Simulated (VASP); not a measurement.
# TiTe₂: convergence, energy to pull the layers apart

TiTe₂, P-3m1 (no. 164), 3 atoms in the cell. VdW-DF2; PAW potentials Te, Ti_sv (PBE set). VASP 6.6.1.

Wanted: separation energy at the given spacing within 0.2 meV/Å²; stress along the normal within 0.05 GPa.

The series start from Width added to each gap for the separated layers (Å): 8; ENCUT (eV): 520; k spacing (1/Å): 0.4; PREC: Accurate; LASPH: yes; EDIFF (eV): 1e-7; ALGO: Normal. Each series keeps the choices made before it, and each single choice may use up half of a tolerance. Times cover all steps of a run.

## Width added to each gap for the separated layers (Å)

| Width added to each gap for the separated layers (Å) | Separation energy at the given spacing (meV/Å²) | Stress along the normal (GPa) | Time (s) |
|---|---|---|---|
| 3 | 7.81 | 6.680 | 218 |
| 5 | 10.96 | 6.680 | 270 |
| 8 | 11.64 | 6.680 | 340 |
| 12 | 11.83 | 6.680 | 441 |
| 16 (reference) | 11.89 | 6.680 | 563 |

Chosen: 12, the loosest value from which every tighter one stays within half of the tolerance.

## ENCUT (eV)

| ENCUT (eV) | Separation energy at the given spacing (meV/Å²) | Stress along the normal (GPa) | Time (s) |
|---|---|---|---|
| 300 | 11.86 | 6.704 | 240 |
| 350 | 11.81 | 6.598 | 260 |
| 400 | 11.83 | 6.580 | 407 |
| 450 | 11.82 | 6.630 | 424 |
| 520 | 11.83 | 6.680 | 441 |
| 600 | 11.84 | 6.688 | 579 |
| 700 | 11.85 | 6.685 | 900 |
| 800 (reference) | 11.86 | 6.685 | 950 |

Chosen: 520.

## k spacing (1/Å)

| k spacing (1/Å) | Separation energy at the given spacing (meV/Å²) | Stress along the normal (GPa) | Time (s) |
|---|---|---|---|
| 0.8 | 7.21 | 6.879 | 459 |
| 0.55 | 11.20 | 6.776 | 448 |
| 0.4 | 11.83 | 6.680 | 441 |
| 0.3 | 12.24 | 6.323 | 470 |
| 0.22 (reference) | 11.65 | 6.628 | 495 |

Chosen: 0.22; the next looser run is off by more than half of the tolerance, so convergence isn't shown beyond this value.

## All choices together

| Input | Separation energy at the given spacing (meV/Å²) | Stress along the normal (GPa) | Time (s) |
|---|---|---|---|
| program defaults, coarse mesh (naive) | 6.73 | 7.034 | 26 |
| chosen settings | 11.65 | 6.628 | 495 |
| reference settings throughout | 11.74 | 6.634 | 1381 |

The chosen settings stay within the tolerance of the reference run, but the reference itself isn't shown to be converged in: k spacing (1/Å), EDIFF (eV).

## The input

INCAR:
```
SYSTEM = TiTe2
AGGAC = 0.0
ALGO = Normal
EDIFF = 1E-7
ENCUT = 520
GGA = ML
GGA_COMPAT = .FALSE.
ISIF = 2
ISMEAR = 0
KPAR = 4
LASPH = .TRUE.
LCHARG = .FALSE.
LREAL = .FALSE.
LUSE_VDW = .TRUE.
LWAVE = .FALSE.
NELM = 150
PREC = Accurate
SIGMA = 0.02
ZAB_VDW = -1.8867
```

KPOINTS.step1:
```
Automatic mesh
0
Gamma
  9 9 5
  0 0 0
```

KPOINTS.step2:
```
Automatic mesh
0
Gamma
  9 9 2
  0 0 0
```

POSCAR.step1:
```
TiTe2
1.0
    3.7770000000      0.0000000000      0.0000000000
   -1.8885000000      3.2709779501      0.0000000000
    0.0000000000      0.0000000000      6.4980000000
Te Ti
2 1
Direct
    0.3333333330      0.6666666670      0.7372000000
    0.6666666670      0.3333333330      0.2628000000
    0.0000000000      0.0000000000      0.0000000000
```

POSCAR.step2:
```
TiTe2
1.0
    3.7770000000      0.0000000000      0.0000000000
   -1.8885000000      3.2709779501      0.0000000000
    0.0000000000      0.0000000000     18.4980000000
Te Ti
2 1
Direct
    0.3333333330      0.6666666670      0.9076832950
    0.6666666670      0.3333333330      0.0923167050
    0.0000000000      0.0000000000      0.0000000000
```

Commands (each step's output is kept before the next begins):
```
cat potpaw_PBE.64/Te/POTCAR potpaw_PBE.64/Ti_sv/POTCAR > POTCAR
cp KPOINTS.step1 KPOINTS
cp POSCAR.step1 POSCAR
mpirun -np 4 vasp_std > vasp.out
rm WAVECAR CHG
cp KPOINTS.step2 KPOINTS
cp POSCAR.step2 POSCAR
mpirun -np 4 vasp_std > vasp.out
```

The chosen input took VASP 6.6.1 495 s on 4 cores (Intel Xeon Platinum 8259CL @ 2.50GHz (Skylake/Cascade Lake)), a shared host.

## An input that fails: ENCUT 150

It runs to its end, but against the unchanged starting input it is off by 5.87 meV/Å² in the separation energy at the given spacing, 48.667 GPa in the stress along the normal.

Changes against the starting input:
```
(all steps)
- ENCUT = 520
+ ENCUT = 150
```
